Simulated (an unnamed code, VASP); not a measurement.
# WS2 (Tungstenite) in two plane-wave programs, part 2 of 2

Wanted: the spread between two codes on one cell, functional and k mesh. The cell is taken from a series of runs on this material, whose earlier steps may have relaxed, scaled, displaced or heated it; both programs get it as it stands.

VASP 6.6.1 and the unnamed code.

So far: The starting structure; VASP: single point, HSE06, spin-orbit coupling.

## (3) the unnamed code: single point, HSE06, spin-orbit coupling

Level of this step: the unnamed code beside VASP: Kohn-Sham DFT, plane waves, HSE06, spin-orbit coupling (unnamed code).

The unnamed code runs on its fully relativistic PAW (standard-fr) files.

The same cell, functional, mesh and smearing now go to the unnamed code, which takes its cutoff from its data sets.

Contents of input.yaml:

```yaml
crystal:
  lattice:
    - [3.1532, 0.0, 0.0]
    - [-1.5766, 2.7307513032, 0.0]
    - [0.0, 0.0, 12.323]
  atoms:
    - { symbol: W, position: [0.3333333333, 0.6666666667, 0.25] }
    - { symbol: W, position: [0.6666666667, 0.3333333333, 0.75] }
    - { symbol: S, position: [0.3333333333, 0.6666666667, 0.6225] }
    - { symbol: S, position: [0.6666666667, 0.3333333333, 0.1225] }
    - { symbol: S, position: [0.3333333333, 0.6666666667, 0.8775] }
    - { symbol: S, position: [0.6666666667, 0.3333333333, 0.3775] }
kpoints:
  mp_grid: { grid: [6, 6, 2] }
  band_path:
    path:
      - [0.0, 0.0, 0.0]
      - [0.5, 0.0, 0.0]
      - [0.33333333, 0.33333333, 0.0]
      - [0.0, 0.0, 0.5]
      - [0.5, 0.0, 0.5]
      - [0.33333333, 0.33333333, 0.5]
      - [0.1666666667, 0.1666666667, 0.0]
    npoints: 1
hamiltonian:
  xc: hse06
scf:
  occupations: { method: fermi_dirac, width: 0.02 }
  n_extra_bands: 12
magnetization:
  noncollinear: true
  spin_orbit: true
output:
  eigenvalues: true
  write_density: true
  write_potential: true
  elf: true
  volumetric_format: npy
```

Command:

```
> dft run input.yaml --threads 3 --pin off --max-ram 92160MiB --backend cuda --devices 1 --max-vram 13GiB --events-out ev --progress --plain --runs-dir out
```

Numbers of over 12 decimals in the logs are rounded to 6 here.

The log of the run:

```text
scf.n_extra_bands = 12 over 52 filled bands (N_el = 52.0): the run solves 64 bands
GPUs: using 1 of 1 available (devices: 1).
Engine: dft, x86_64-unknown-linux-gnu
Pseudopotentials: kind: paw_fr
Pseudopotential: W, paw_fr, valence charge 14, recommended cutoff 420 eV (normal), W.paw#standard-fr
Pseudopotential: S, paw_fr, valence charge 6, recommended cutoff 420 eV (normal), S.paw#standard-fr
Functional definition: HSE06
  parameter a = 0.25
  parameter omega = 0.11/bohr
  exchange = pbe_x - a*pbe_x_sr(omega) + a*exact_x_sr(omega)
  correlation = pbe_c
non-collinear run that drives no moment, with spin-orbit: no starting moment large enough to seed its density (crystal.atoms[].spin), no starting occupations that ask for one, no magnetisation constraint and no magnetic field, so the semilocal B_xc is pinned to zero
device memory: the entry about to start is reckoned to put 4.3 GiB on a device that reports 38.5 GiB free (of which the cap on the GPU budget leaves the run 13.0 GiB)
GPU FFT provider: cuFFT
GPU libraries: cuBLAS 13.8.2, cuFFT 12.4.0, cuSOLVER 12.3.4
Crystal: 6 atoms, lattice volume = 106.108 Å³
Basis set: ecut = 420 eV, 2057 PW (Γ)
Bands: 64, of which v1, the nominal top of the filled ones, is band 52 counted from 1 (51 counted from 0)
Symmetry: 24 space group operations + 24 with time reversal
Magnetic group: BNS 194.264 (UNI 1494), of the structure as read, at distance tolerance 4.7e-5 Å
k-points: 14 of 72
Projection manifold: j_resolved (fully-relativistic pseudo-atomic orbitals)
Non-local potential: W, projectors of the file, l = 0: 3, l = 1: 4, l = 2: 4, l = 3: 2
Non-local potential: S, projectors of the file, l = 0: 2, l = 1: 4, l = 2: 4
PAW form: soft (Blöchl's): semilocal exchange-correlation on the pseudo side does not see the compensation charge
PAW frozen core: W, regenerated for the run's functional, and the local potential with it (the file was generated under x = pbe(κ = 0.804, μ = 0.219515), c = pbe(β = 0.066725))
PAW frozen core: S, regenerated for the run's functional, and the local potential with it (the file was generated under x = pbe(κ = 0.804, μ = 0.219515), c = pbe(β = 0.066725))
PAW one-centre angular grid: W, 590 points (default); XC on 96 Gauss nodes
PAW one-centre angular grid: S, 110 points (default); XC on 64 Gauss nodes
Initial density: superposition of atomic densities (chi_scale 0.1, normalization cell, long waves kept (reshape's long-wave potential 0.03 eV rms))
Initial wavefunctions: pseudopotential atomic-orbital guess
GPU buffer pool allocated for 51840 grid points (all kernels)
GPU transforms: local potential and band sums: pruned to the plane-wave sphere, on 24×24×90
Functional: x = pbe(κ = 0.804, μ = 0.219515), c = pbe(β = 0.066725), warm-up for x = pbe(κ = 0.804, μ = 0.219515) + 0.25 (exact − pbe) at short range (hse, ω = 0.207870 Å⁻¹), c = pbe(β = 0.066725); HSE06 as pw.x's `hse` composes it (authors' and Libxc's form: `xc: wpbeh`)
SCF iter   1: F=—  HF=-24432.723868 eV  |F-HF|=—  |Δ(HF+E_count)|=         —  Δρ=4.23e-2  dr2=2.85e0  dr2_m=0.00e0 (ungated)  ethr=1.00e-1  |M|=0.00e0 ∫|m|=0.00e0 μB  |m|>n=0.0e0 m-floor=0.0e0 τ_xc=0.0e0  β_m=0.30  ⟨swp⟩=3.6  Hψ=3270  notcnv=0
preconditioner: auto → none  [insulator: Δε(μ)=0.895 eV  Ē_g=8.659 eV  σ=0.020 eV  W_gap=1.00  n_scr=26 (ndim 8)  ℏωp=21.6 eV  f_vac=0.001  D(μ)=0.00/eV (n_scr^D=0)]
SCF iter   2: F=—  HF=-24432.075881 eV  |F-HF|=—  |Δ(HF+E_count)|=   6.48e-1  Δρ=2.74e-2  dr2=6.70e-1  dr2_m=0.00e0 (ungated)  ethr=5.48e-3  |M|=0.00e0 ∫|m|=0.00e0 μB  |m|>n=0.0e0 m-floor=0.0e0 τ_xc=0.0e0  β_m=0.36  ⟨swp⟩=3.4  Hψ=2327  notcnv=0
SCF iter   3: F=—  HF=-24431.989602 eV  |F-HF|=—  |Δ(HF+E_count)|=   8.63e-2  Δρ=1.59e-2  dr2=3.72e-1  dr2_m=0.00e0 (ungated)  ethr=1.29e-3  |M|=0.00e0 ∫|m|=0.00e0 μB  |m|>n=0.0e0 m-floor=0.0e0 τ_xc=0.0e0  β_m=0.35  ⟨swp⟩=4.3  Hψ=2311  notcnv=0
iter 4 solved again at ethr=6.35e-5 eV; its pass at ethr=7.15e-4 eV (dr2=3.30e-2 eV) is discarded
SCF iter   4: F=—  HF=-24431.942715 eV  |F-HF|=—  |Δ(HF+E_count)|=   4.69e-2  Δρ=8.08e-3  dr2=3.37e-2  dr2_m=0.00e0 (ungated)  ethr=6.35e-5  |M|=0.00e0 ∫|m|=0.00e0 μB  |m|>n=0.0e0 m-floor=0.0e0 τ_xc=0.0e0  β_m=0.52  ⟨swp⟩=2.8  Hψ=4048  notcnv=0
SCF iter   5: F=—  HF=-24431.941250 eV  |F-HF|=—  |Δ(HF+E_count)|=   1.46e-3  Δρ=6.10e-4  dr2=3.27e-4  dr2_m=0.00e0 (ungated)  ethr=6.35e-5  |M|=0.00e0 ∫|m|=0.00e0 μB  |m|>n=0.0e0 m-floor=0.0e0 τ_xc=0.0e0  β_m=0.54  ⟨swp⟩=3.2  Hψ=1923  notcnv=0
SCF iter   6: F=-24431.941328 eV  HF=-24431.941351 eV  |F-HF|=2.30e-5  |Δ(HF+E_count)|=   1.01e-4  Δρ=2.69e-4  dr2=5.53e-5  dr2_m=0.00e0 (ungated)  ethr=6.29e-7  |M|=0.00e0 ∫|m|=0.00e0 μB  |m|>n=0.0e0 m-floor=0.0e0 τ_xc=0.0e0  ⟨swp⟩=4.6  Hψ=2433  notcnv=0  defer=2
SCF 1 stopped early in 6 iterations: F = -24431.941328 eV  dr2 = 5.53e-5
[...]
GPU buffer pool allocated for 51840 grid points (all kernels)
GPU transforms: local potential and band sums: pruned to the plane-wave sphere, on 24×24×90
Functional: x = pbe(κ = 0.804, μ = 0.219515) + 0.25 (exact − pbe) at short range (hse, ω = 0.207870 Å⁻¹), c = pbe(β = 0.066725); HSE06 as pw.x's `hse` composes it (authors' and Libxc's form: `xc: wpbeh`)
[...]
preconditioner: auto → none  [insulator: Δε(μ)=1.404 eV  Ē_g=9.948 eV  σ=0.020 eV  W_gap=1.00  n_scr=26 (ndim 8)  ℏωp=21.6 eV  f_vac=0.013  D(μ)=0.00/eV (n_scr^D=0)]
SCF iter   2: F=—  HF=-24398.794329 eV  |F-HF|=—  |Δ(HF+E_count)|=   2.18e-2  Δρ=2.48e-3  dr2=7.70e-3  dr2_m=0.00e0 (ungated)  ethr=1.06e-6  |M|=0.00e0 ∫|m|=0.00e0 μB  |m|>n=0.0e0 m-floor=0.0e0 τ_xc=0.0e0  β_m=0.48  ⟨swp⟩=5.0  Hψ=3640  notcnv=0
SCF iter   3: F=—  HF=-24398.804013 eV  |F-HF|=—  |Δ(HF+E_count)|=   9.68e-3  Δρ=8.26e-4  dr2=4.53e-4  dr2_m=0.00e0 (ungated)  ethr=1.06e-6  |M|=0.00e0 ∫|m|=0.00e0 μB  |m|>n=0.0e0 m-floor=0.0e0 τ_xc=0.0e0  β_m=0.48  ⟨swp⟩=4.4  Hψ=3188  notcnv=0
SCF iter   4: F=—  HF=-24398.803868 eV  |F-HF|=—  |Δ(HF+E_count)|=   1.45e-4  Δρ=1.52e-4  dr2=6.19e-5  dr2_m=0.00e0 (ungated)  ethr=7.22e-7  |M|=0.00e0 ∫|m|=0.00e0 μB  |m|>n=0.0e0 m-floor=0.0e0 τ_xc=0.0e0  β_m=0.68  ⟨swp⟩=3.0  Hψ=1850  notcnv=0
SCF iter   5: F=—  HF=-24398.804358 eV  |F-HF|=—  |Δ(HF+E_count)|=   4.90e-4  Δρ=1.66e-4  dr2=2.23e-5  dr2_m=0.00e0 (ungated)  ethr=3.45e-8  |M|=0.00e0 ∫|m|=0.00e0 μB  |m|>n=0.0e0 m-floor=0.0e0 τ_xc=0.0e0  β_m=0.68  ⟨swp⟩=5.0  Hψ=2860  notcnv=0
SCF iter   6: F=-24398.804346 eV  HF=-24398.804351 eV  |F-HF|=4.56e-6  |Δ(HF+E_count)|=   7.62e-6  Δρ=4.48e-5  dr2=5.68e-6  dr2_m=0.00e0 (ungated)  ethr=3.45e-8  |M|=0.00e0 ∫|m|=0.00e0 μB  |m|>n=0.0e0 m-floor=0.0e0 τ_xc=0.0e0  ⟨swp⟩=3.0  Hψ=2098  notcnv=0
SCF 2 stopped early in 6 iterations: F = -24398.804346 eV  dr2 = 5.68e-6
hybrid outer 1: dexx = +1.585e-2 eV, tail = 3.28e-5 eV
GPU FFT provider: cuFFT
GPU libraries: cuBLAS 13.8.2, cuFFT 12.4.0, cuSOLVER 12.3.4
Projection manifold: j_resolved (fully-relativistic pseudo-atomic orbitals)
GPU buffer pool allocated for 51840 grid points (all kernels)
GPU transforms: local potential and band sums: pruned to the plane-wave sphere, on 24×24×90
Exchange kernel: α = 0.2500, screened, ω = 0.2079 Å⁻¹, Wigner–Seitz truncation, v(0) = 1044.2210 eV·Å³, q-mesh 6×6×2, nearest image of the exchange supercell L = 18.92 Å, pair-density grid 15×15×54, without the augmentation charges, whose exchange is taken in its separable form by FFT convolution over the k-point mesh (sized by the pseudopotential files, 20×20×90 at the most), smooth part of the exact exchange by density-matrix convolution in up to 5.52 GiB of GPU memory as planned if the GPU has room (build and FFT work areas not counted)
Frozen-core exchange: fock
SCF iter   1: F=—  HF=-24398.804331 eV  |F-HF|=—  |Δ(HF+E_count)|=         —  Δρ=6.87e-5  dr2=7.77e-6  dr2_m=0.00e0 (ungated)  ethr=3.16e-7  |M|=0.00e0 ∫|m|=0.00e0 μB  |m|>n=0.0e0 m-floor=0.0e0 τ_xc=0.0e0  β_m=0.30  ⟨swp⟩=4.6  Hψ=2170  notcnv=0
preconditioner: auto → none  [insulator: Δε(μ)=1.447 eV  Ē_g=9.892 eV  σ=0.020 eV  W_gap=1.00  n_scr=26 (ndim 8)  ℏωp=21.6 eV  f_vac=0.015  D(μ)=0.00/eV (n_scr^D=0)]
iter 2 solved again at ethr=1.32e-9 eV; its pass at ethr=1.38e-8 eV (dr2=6.88e-7 eV) is discarded
SCF iter   2: F=—  HF=-24398.804329 eV  |F-HF|=—  |Δ(HF+E_count)|=   1.54e-6  Δρ=2.32e-5  dr2=8.97e-7  dr2_m=0.00e0 (ungated)  ethr=1.32e-9  |M|=0.00e0 ∫|m|=0.00e0 μB  |m|>n=0.0e0 m-floor=0.0e0 τ_xc=0.0e0  β_m=0.65  ⟨swp⟩=2.0  Hψ=3648  notcnv=0
SCF iter   3: F=—  HF=-24398.804330 eV  |F-HF|=—  |Δ(HF+E_count)|=   1.15e-6  Δρ=1.53e-5  dr2=6.26e-7  dr2_m=0.00e0 (ungated)  ethr=1.32e-9  |M|=0.00e0 ∫|m|=0.00e0 μB  |m|>n=0.0e0 m-floor=0.0e0 τ_xc=0.0e0  β_m=0.65  ⟨swp⟩=4.2  Hψ=2008  notcnv=0
SCF iter   4: F=-24398.804330 eV  HF=-24398.804330 eV  |F-HF|=5.87e-8  |Δ(HF+E_count)|=   1.14e-7  Δρ=4.66e-6  dr2=6.95e-8  dr2_m=0.00e0 (ungated)  ethr=1.14e-9  |M|=0.00e0 ∫|m|=0.00e0 μB  |m|>n=0.0e0 m-floor=0.0e0 τ_xc=0.0e0  ⟨swp⟩=2.9  Hψ=1690  notcnv=0
SCF 3 converged in 4 iterations: F = -24398.804330 eV  dr2 = 6.95e-8
  greatest PAW one-centre occupation: 0.999 electrons in one spin orbital (limit 2), on the W atom at site 1 (counted from 0), in its partial waves of l = 0
hybrid outer 2: dexx = +1.645e-6 eV, tail = 1.48e-7 eV, Δε = 3.60e-3 eV (about 2.72e-4 eV left of the loop's levels)
device memory: the entry about to start is reckoned to put 1.5 GiB on a device that reports 38.6 GiB free (of which the cap on the GPU budget leaves the run 13.0 GiB)
NSCF: frozen V_eff on 7 k-points
hybrid SCF converged: 2 outer / 10 inner (+6 warm-up), last move |dexx| = 1.64e-6 eV, tail = 1.48e-7 eV
Magnetization: |M| = 0.0000 μB,  M = (+0.0000, +0.0000, +0.0000) μB
Absolute magnetization: 0.0000 μB (∫|m|)
  site 0: m = (+0.0000, +0.0000, +0.0000) μB, |m| = 0.0000 μB  (R = 0.99 Å)
  site 1: m = (+0.0000, +0.0000, +0.0000) μB, |m| = 0.0000 μB  (R = 0.99 Å)
  site 2: m = (+0.0000, +0.0000, +0.0000) μB, |m| = 0.0000 μB  (R = 0.99 Å)
  site 3: m = (+0.0000, +0.0000, +0.0000) μB, |m| = 0.0000 μB  (R = 0.99 Å)
  site 4: m = (+0.0000, +0.0000, +0.0000) μB, |m| = 0.0000 μB  (R = 0.99 Å)
  site 5: m = (+0.0000, +0.0000, +0.0000) μB, |m| = 0.0000 μB  (R = 0.99 Å)
Free energy (F): -24398.804330 eV
Frozen-core exchange: fock
Harris-Foulkes:  -24398.804330 eV  (|F-HF|=5.87e-8)
Internal energy: -24398.804330 eV  (E = F + TS)
E sigma→0 (E₀):  -24398.804330 eV
Fermi energy:    12.179669 eV
--- Per-component energies (eV) ---
  E_band       = -464.851035
  E_kinetic    = 1330.033744
  E_local      = -3476.216012  (includes V_loc(G=0)·N_el)
  E_nonlocal   = 106.203520
  E_hartree    = 1378.464937
  E_xc         = -738.098278
  E_vxc        = -662.587869  (∫ρ·V_xc dr)
  E_exx        = -126.750972  (= α·E_x^exact, valence–valence)
  E_paw        = -19591.475380  (= ΣΔE_a)
  E_vpaw       = -265.697276  (= ΣTr[D̂ρ^β])
  E_aug_tail   = -0.000124  (compensation charges beyond the density's cutoff)
  E_ewald      = -3274.764942
  E_core_change = -6.200822  (= ΣΔE_core)
  E_smearing   = -0.000000  (= −TS)
  E_closure    = -0.000000  (closes the sum)
  Σ components = -24398.804330   (vs F -24398.804330, Δ=3.64e-12)
--- Band table (eV; the first three rows and the last of 14) ---
  k-point 0: bands = [... 48 lower, 10.1637, 10.1637, 11.4739, 11.4739, 14.2893, 14.2893, 14.3617, 14.3617, ... 8 higher]
  k-point 1: bands = [... 48 lower, 11.1049, 11.1049, 11.1049, 11.1049, 14.3609, 14.3609, 14.3609, 14.3609, ... 8 higher]
  k-point 2: bands = [... 48 lower, 10.0726, 10.0726, 10.5408, 10.5408, 13.5665, 13.5665, 14.0297, 14.0297, ... 8 higher]
  k-point 13: bands = [... 48 lower, 10.5261, 10.5261, 11.0174, 11.0174, 13.1895, 13.1895, 13.1993, 13.1993, ... 8 higher]
```

Run time: 65 s. Hardware: 1 × NVIDIA H100 80GB HBM3 (shared by up to 6 runs) with 3 threads of AMD EPYC 7R13 (Zen 3), shared host; peak memory 2 GiB.

The column dr2 measures how far the density is from self-consistency, as an energy; F and HF (Harris–Foulkes) agree once it is small.

## (4) Differences

Known differences besides the potentials themselves: spin-orbit coupling enters by fully relativistic files in the unnamed code and inside the spheres in VASP; exact exchange at q = 0 is treated differently, which shows on coarse meshes; VASP keeps PBE cores, the unnamed code makes them for the functional; the data sets hold 52 valence electrons in the unnamed code (on its fully relativistic PAW (standard-fr) files) and 36 in VASP; the cutoff is 420 eV in the unnamed code and 400 eV in VASP; VASP takes a coarser grid for exact exchange (PRECFOCK = Fast). Total energies have different zeros and are not compared.

The two programs side by side:

| quantity | unnamed code | VASP | difference |
| --- | --- | --- | --- |
| gap on the k mesh (eV) | 1.447 | 1.478 | -0.031 |

A gap on the mesh is an upper bound, since the band edges may lie between its points.

## (5) Results

```
difference in gap on the k mesh (single point, HSE06, spin-orbit coupling) : -0.031 eV
```

In words: The difference in gap on the k mesh is -0.031 eV (single point, HSE06, spin-orbit coupling), within the 0.08 eV picked in this series as the mark of a large difference. The data sets hold unlike numbers of valence electrons (52 in the unnamed code and 36 in VASP), so part of the differences may come from the potentials. Such differences can come from data sets, numerical settings and the points named under the comparisons, not from the functional's error against experiment.

[Lines on the potential files, build, host, timing and source positions are cut from VASP's logs without a mark.]

[Logs are printed without paths, hosts, clocks, repeated set-up lines and the standing remarks that a program may print on its own settings, such as how far it seeks lower states.]

[Hosts, paths, dates, database ids (printed as entryN), source tags and the programs' standing remarks are cut or masked in the printed files.]

[VASP runs that did not converge can be left out without a line of their own.]
